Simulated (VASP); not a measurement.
# SrCd (Pmmm) in VASP: a series of runs

The runs below take SrCd through single point, with PBEsol.

Everything below comes from runs of VASP 6.6.1. Logs are shortened: lines on timing, memory, paths and dates and some standing lists are left out, and cuts for length are marked.

## (1) The cell of the first run

The structure is orthorhombic, space group Pmmm (No. 47). Conventional cell: a = 3.403 Å, b = 4.003 Å, c = 4.603 Å, α = 90.00°, β = 90.00°, γ = 90.00°. Within 4.7 Å of Sr (site symmetry mmm) lie 6 Sr at 3.40 to 4.60 Å and 8 Cd at 3.49 Å. Within 4.7 Å of Cd (site symmetry mmm) lie 6 Cd at 3.40 to 4.60 Å and 8 Sr at 3.49 Å.

## (2) Single point, PBEsol (strain -0.1500 x Voigt [1, -1, 0, 0, 0, 0])

The input, INCAR:

```
ALGO = Fast
EDIFF = 1E-7
ENCUT = 520
GGA = PS
ISIF = 2
ISMEAR = 0
LASPH = T
LCHARG = F
LREAL = F
LWAVE = F
NBANDS = 18
NELM = 80
PREC = Accurate
SIGMA = 0.15
```

The input, KPOINTS:

```
k-points
0
Gamma
  12 12 12
```

The input, POSCAR:

```
SrCd
1.0
    3.4025500000      0.0000000000      0.0000000000
    0.0000000000      4.6034500000      0.0000000000
    0.0000000000      0.0000000000      4.0030000000
Sr Cd
1 1
Direct
    0.5000000000      0.5000000000      0.5000000000
    0.0000000000      0.0000000000      0.0000000000
```

Potentials or basis: VASP PAW PBE potentials, release 64 (Sr_sv, Cd).

Run with:

```console
cat potpaw_PBE.64/Sr_sv/POTCAR potpaw_PBE.64/Cd/POTCAR > POTCAR
mpirun -np 1 vasp_std > vasp.out
```

OUTCAR:

```text
EDIFF = 1E-7
   ENCUT = 520
   GGA = PS
   ISIF = 2
   ISMEAR = 0
   LASPH = T
   LREAL = F
   NELM = 80
   PREC = Accurate

 ion  position               nearest neighbor table
   1  0.500  0.500  0.500-   2 3.49   2 3.49   2 3.49   2 3.49   2 3.49   2 3.49   2 3.49   2 3.49

   2  0.000  0.000  0.000-   1 3.49   1 3.49   1 3.49   1 3.49   1 3.49   1 3.49   1 3.49   1 3.49

  LATTYP: Found a simple orthorhombic cell.
 ALAT       =     3.4025500000
 B/A-ratio  =     1.1764705882
 C/A-ratio  =     1.3529411765

  Lattice vectors:

 A1 = (  -3.4025500000,   0.0000000000,   0.0000000000)
 A2 = (   0.0000000000,   0.0000000000,   4.0030000000)
 A3 = (   0.0000000000,   4.6034500000,   0.0000000000)

Analysis of symmetry for initial positions (statically):
=====================================================================
 Subroutine PRICEL returns:
 Original cell was already a primitive cell.

 Routine SETGRP: Setting up the symmetry group for a
 simple orthorhombic supercell.

 Subroutine GETGRP returns: Found  8 space group operations
 (whereof  8 operations were pure point group operations)
 out of a pool of  8 trial point group operations.

The static configuration has the point symmetry D_2h.

Analysis of symmetry for dynamics (positions and initial velocities):
=====================================================================
 Subroutine PRICEL returns:
 Original cell was already a primitive cell.

 Routine SETGRP: Setting up the symmetry group for a
 simple orthorhombic supercell.

 Subroutine GETGRP returns: Found  8 space group operations
 (whereof  8 operations were pure point group operations)
 out of a pool of  8 trial point group operations.

The dynamic configuration has the point symmetry D_2h.

 Subroutine INISYM returns: Found  8 space group operations
 (whereof  8 operations are pure point group operations),
 and found     1 'primitive' translations

----------------------------------------------------------------------------------------

                                     Primitive cell

  volume of cell :      62.7009

  direct lattice vectors                    reciprocal lattice vectors
     3.402550000  0.000000000  0.000000000     0.293897224  0.000000000  0.000000000
     0.000000000  4.603450000  0.000000000     0.000000000  0.217228383  0.000000000
[... 82 lines left out ...]
   LASPH  =      T    aspherical Exc in radial PAW
   ENCUT  =  520.0 eV  38.22 Ry    6.18 a.u.   6.33  8.56  7.44*2*pi/ulx,y,z
   NELM   =     80;   NELMIN=  2; NELMDL= -5     # of ELM steps
   EDIFF  = 0.1E-06   stopping-criterion for ELM
   LREAL  =      F    real-space projection
   EDIFFG = 0.1E-05   stopping-criterion for IOM
   NSW    =      0    number of steps for IOM
   IBRION =     -1    ionic relax: 0-MD 1-quasi-New 2-CG
   NFREE  =      0    steps in history (QN), initial steepest desc. (CG)
   ISIF   =      2    stress and relaxation
   ISYM   =      2    0-nonsym 1-usesym 2-fastsym
   POTIM  = 0.5000    time-step for ionic-motion
   TEBEG  =    0.0;   TEEND  =   0.0 temperature during run
   PSTRESS=    0.0 pullay stress
   NELECT =      22.0000    total number of electrons
   NUPDOWN=      -1.0000    fix difference up-down
   EMIN   =  10.00;   EMAX   =-10.00  energy-range for DOS
   EFERMI =   0.00;   METHOD = LEGACY
   ISMEAR =     0;   SIGMA  =   0.15  broadening in eV -4-tet -1-fermi 0-gaus
   EFERMI_NEDOS =   21; number of points for ismear=-14 and -15
   IALGO  =     68    algorithm
   IMIX   =      4    mixing-type and parameters
     AMIX     =   0.40;   BMIX     =  1.00
     AMIX_MAG =   1.60;   BMIX_MAG =  1.00
  volume/ion in A,a.u.               =      31.35       211.56
  Fermi-wavevector in a.u.,A,eV,Ry     =   1.154670  2.182010 18.140142  1.333263
  Thomas-Fermi vector in A             =   2.291305
   LORBIT       =      0    0 simple, 1 ext, 2 COOP (PROOUT), +10 PAW based schemes
   GGA     = PS    functional components
   LHFCALC =     F    Hartree Fock is set to
   AEXX    =    0.0000 exact exchange contribution
   IVDW    =     0    specifies the selected vdW correction
   LEPSILON=     F    determine dielectric tensor
   LRPA    =     F    only Hartree local field effects (RPA)
 non-spin polarized calculation
 RMM-DIIS sequential band-by-band and
 Gauss-broadening in eV      SIGMA  =   0.15
  energy-cutoff  :      520.00
  volume of cell :       62.70
 maximum number of plane-waves:      1712
 NGX is ok and might be reduce to    28
   NGX = 13   NGY = 17   NGZ = 15

 number of electron      21.9999998 magnetization

 Free energy of the ion-electron system (eV)
  ---------------------------------------------------
  ext. energy  EPLUGINS =         0.00000000
  ---------------------------------------------------
  free energy    TOTEN  =        -3.47956343 eV

  energy without entropy =       -3.46226003  energy(sigma->0) =       -3.47091173

 E-fermi :   2.2489     XC(G=0):  -9.3840

 val. band max:        2.2482688523   @ k =   0.4167   0.5000   0.0833
 cond. band min:       2.2548703215   @ k =   0.0000   0.5000   0.3333
 fundamental gap:      0.0066014692
 Fermi energy:         2.2489196682

 k-point     1 :       0.0000    0.0000    0.0000
  band No.  band energies     occupation
      1     -33.5415      2.00000
      2     -15.5437      2.00000
      3     -15.4586      2.00000
      4     -15.2749      2.00000
      5      -6.4560      2.00000
      6      -6.3130      2.00000
[... 481 lines left out ...]
      5      -6.3354      2.00000
      6      -6.2588      2.00000
[... 10 lines left out ...]
     17       8.7029      0.00000
     18       9.7470      0.00000

 [... further k-points ...]

------------------------ aborting loop because EDIFF is reached ----------------------------------------

  FORCE on cell =-STRESS in cart. coord.  units (eV):
  Direction    XX          YY          ZZ          XY          YZ          ZX
  --------------------------------------------------------------------------------------
  -------------------------------------------------------------------------------------
  Total        1.6700353     -1.1074497     -0.4853860      0.0000000      0.0000000      0.0000000
  in kB       42.6739346    -28.2983455    -12.4029307      0.0000000      0.0000000      0.0000000
  external PRESSURE =       0.6575528 kB  Pullay stress =       0.0000000 kB

 VOLUME and BASIS-vectors are now :
 -----------------------------------------------------------------------------
  energy-cutoff  :      520.00
  volume of cell :       62.70
      direct lattice vectors                 reciprocal lattice vectors
     3.402550000  0.000000000  0.000000000     0.293897224  0.000000000  0.000000000
     0.000000000  4.603450000  0.000000000     0.000000000  0.217228383  0.000000000
     0.000000000  0.000000000  4.003000000     0.000000000  0.000000000  0.249812641

 POSITION                                       TOTAL-FORCE (eV/Angst)
 -----------------------------------------------------------------------------------
      1.70128      2.30172      2.00150         0.000000      0.000000      0.000000
      0.00000      0.00000      0.00000         0.000000      0.000000      0.000000
 -----------------------------------------------------------------------------------
    total drift:                                0.000000      0.000000      0.000000

  FREE ENERGIE OF THE ION-ELECTRON SYSTEM (eV)
  ---------------------------------------------------
  free  energy   TOTEN  =        -3.4795634312 eV

  energy  without entropy=       -3.4622600264  energy(sigma->0) =       -3.47091173
```

stdout:

```text
POSCAR found type information on POSCAR SrCd
 POSCAR found :  2 types and       2 ions
 scaLAPACK will be used
[... 72 lines left out ...]
 num prob  num prob  num prob  num prob  num prob  num prob WARNING in EDDRMM: call to ZHEGV failed, returncode =   8  4     17
 num prob  num prob  num prob  num prob  num prob  num prob WARNING in EDDRMM: call to ZHEGV failed, returncode =   6  3      5
 num prob  num prob  num prob  num prob  num prob RMM:  17    -0.347956338157E+01   -0.11159E-06   -0.71353E-07 11183   0.237E-03    0.168E-04
 num prob  num prob  num prob  num prob  num prob  num prob  num prob  num prob  num prob  num prob  num prob  num prob  num prob  num prob  num prob  num prob  num prob  num prob  num prob  num prob  num prob  num prob  num prob  num prob  num prob  num prob
```

Run time: 4.2 min. Hardware: 1 thread of AMD EPYC 9R45 (Zen 5), shared host; peak memory 0.47 GiB.

What came out:

```
Free energy            : -3.4796 eV
Pressure               : 0.1 GPa
Band gap on the k mesh : zero (bands 11 and 12 overlap by 1.98 eV)
```

Levels at points of the mesh, in eV from the Fermi level:
| k point | band 9 | band 10 | band 11 | band 12 | band 13 | band 14 |
| --- | --- | --- | --- | --- | --- | --- |
| (0.00, 0.00, 0.00) | -8.30 | -5.91 | 0.70 | 1.17 | 1.94 | 3.93 |
| (0.50, 0.00, 0.00) | -8.24 | -2.46 | -1.95 | 0.75 | 2.14 | 2.18 |
| (0.00, 0.50, 0.00) | -8.30 | -4.39 | -2.81 | 1.21 | 2.06 | 3.99 |
| (0.50, 0.50, 0.00) | -8.22 | -2.75 | -0.29 | 0.71 | 1.32 | 2.98 |
| (0.00, 0.00, 0.50) | -8.33 | -3.72 | -2.46 | 0.58 | 1.25 | 4.45 |
| (0.50, 0.00, 0.50) | -8.16 | -2.27 | 0.23 | 0.90 | 1.97 | 2.38 |
| (0.00, 0.50, 0.50) | -8.35 | -3.80 | -0.60 | -0.25 | 0.34 | 4.60 |
| (0.50, 0.50, 0.50) | -8.14 | -0.91 | -0.68 | -0.55 | -0.24 | 4.79 |

Caveat: the cell differs from its parent crystal (strain -0.1500 x Voigt [1, -1, 0, 0, 0, 0]); the stress differs along the axes, from -3 to 4 GPa; the PAW data sets were made with another functional, which shifts forces and pressure a little.

## (3) Single point, PBEsol (strain +0.1312 x Voigt [1, -1, 0, 0, 0, 0])

The input, INCAR:

```
  ALGO = Fast
  EDIFF = 1E-6
  ENCUT = 520
  GGA = PS
  ISIF = 2
  ISMEAR = 0
  LASPH = T
  LCHARG = F
  LREAL = F
  LWAVE = F
  NBANDS = 18
  NELM = 60
  PREC = Accurate
  SIGMA = 0.15
```

KPOINTS is that of step 2.

The input, POSCAR:

```
SrCd
1.0
    4.5281936000      0.0000000000      0.0000000000
    0.0000000000      3.4778064000      0.0000000000
    0.0000000000      0.0000000000      4.0030000000
Sr Cd
1 1
Direct
    0.5000000000      0.5000000000      0.5000000000
    0.0000000000      0.0000000000      0.0000000000
```

Potentials or basis: VASP PAW PBE potentials, release 64 (Sr_sv, Cd).

Run with:

```console
cat potpaw_PBE.64/Sr_sv/POTCAR potpaw_PBE.64/Cd/POTCAR > POTCAR
mpirun -np 1 vasp_std > vasp.out
```

Wall time 3 min (1 thread of AMD EPYC 9R45 (Zen 5), shared host); peak memory 0.47 GiB.

Results (log left out):

```
Free energy            : -3.5293 eV
Pressure               : -0.1 GPa
Band gap on the k mesh : zero (bands 11 and 12 overlap by 1.86 eV)
```

Stress tensor (GPa, compression positive):
```
-2.54  0.00  0.00
 0.00  3.33  0.00
 0.00  0.00 -1.01
```

Levels at points of the mesh, in eV from the Fermi level:
```
           k point  band 9  band 10  band 11  band 12  band 13  band 14
(0.00, 0.00, 0.00)   -8.33    -5.89     0.82     1.22     2.16     3.95
(0.50, 0.00, 0.00)   -8.33    -4.30    -2.77     1.29     2.09     4.16
(0.00, 0.50, 0.00)   -8.28    -2.65    -2.03     0.90     2.11     2.18
(0.50, 0.50, 0.00)   -8.25    -2.85    -0.28     0.58     1.26     3.12
(0.00, 0.00, 0.50)   -8.36    -3.70    -2.46     0.76     1.35     4.14
(0.50, 0.00, 0.50)   -8.36    -3.72    -0.54    -0.23     0.42     4.84
(0.00, 0.50, 0.50)   -8.19    -2.40     0.20     0.75     1.85     2.56
(0.50, 0.50, 0.50)   -8.18    -0.90    -0.71    -0.60    -0.37     4.72
```

Caveat: the cell differs from its parent crystal (strain +0.1312 x Voigt [1, -1, 0, 0, 0, 0]); the stress differs along the axes, from -3 to 3 GPa; the PAW data sets were made with another functional, which shifts forces and pressure a little.
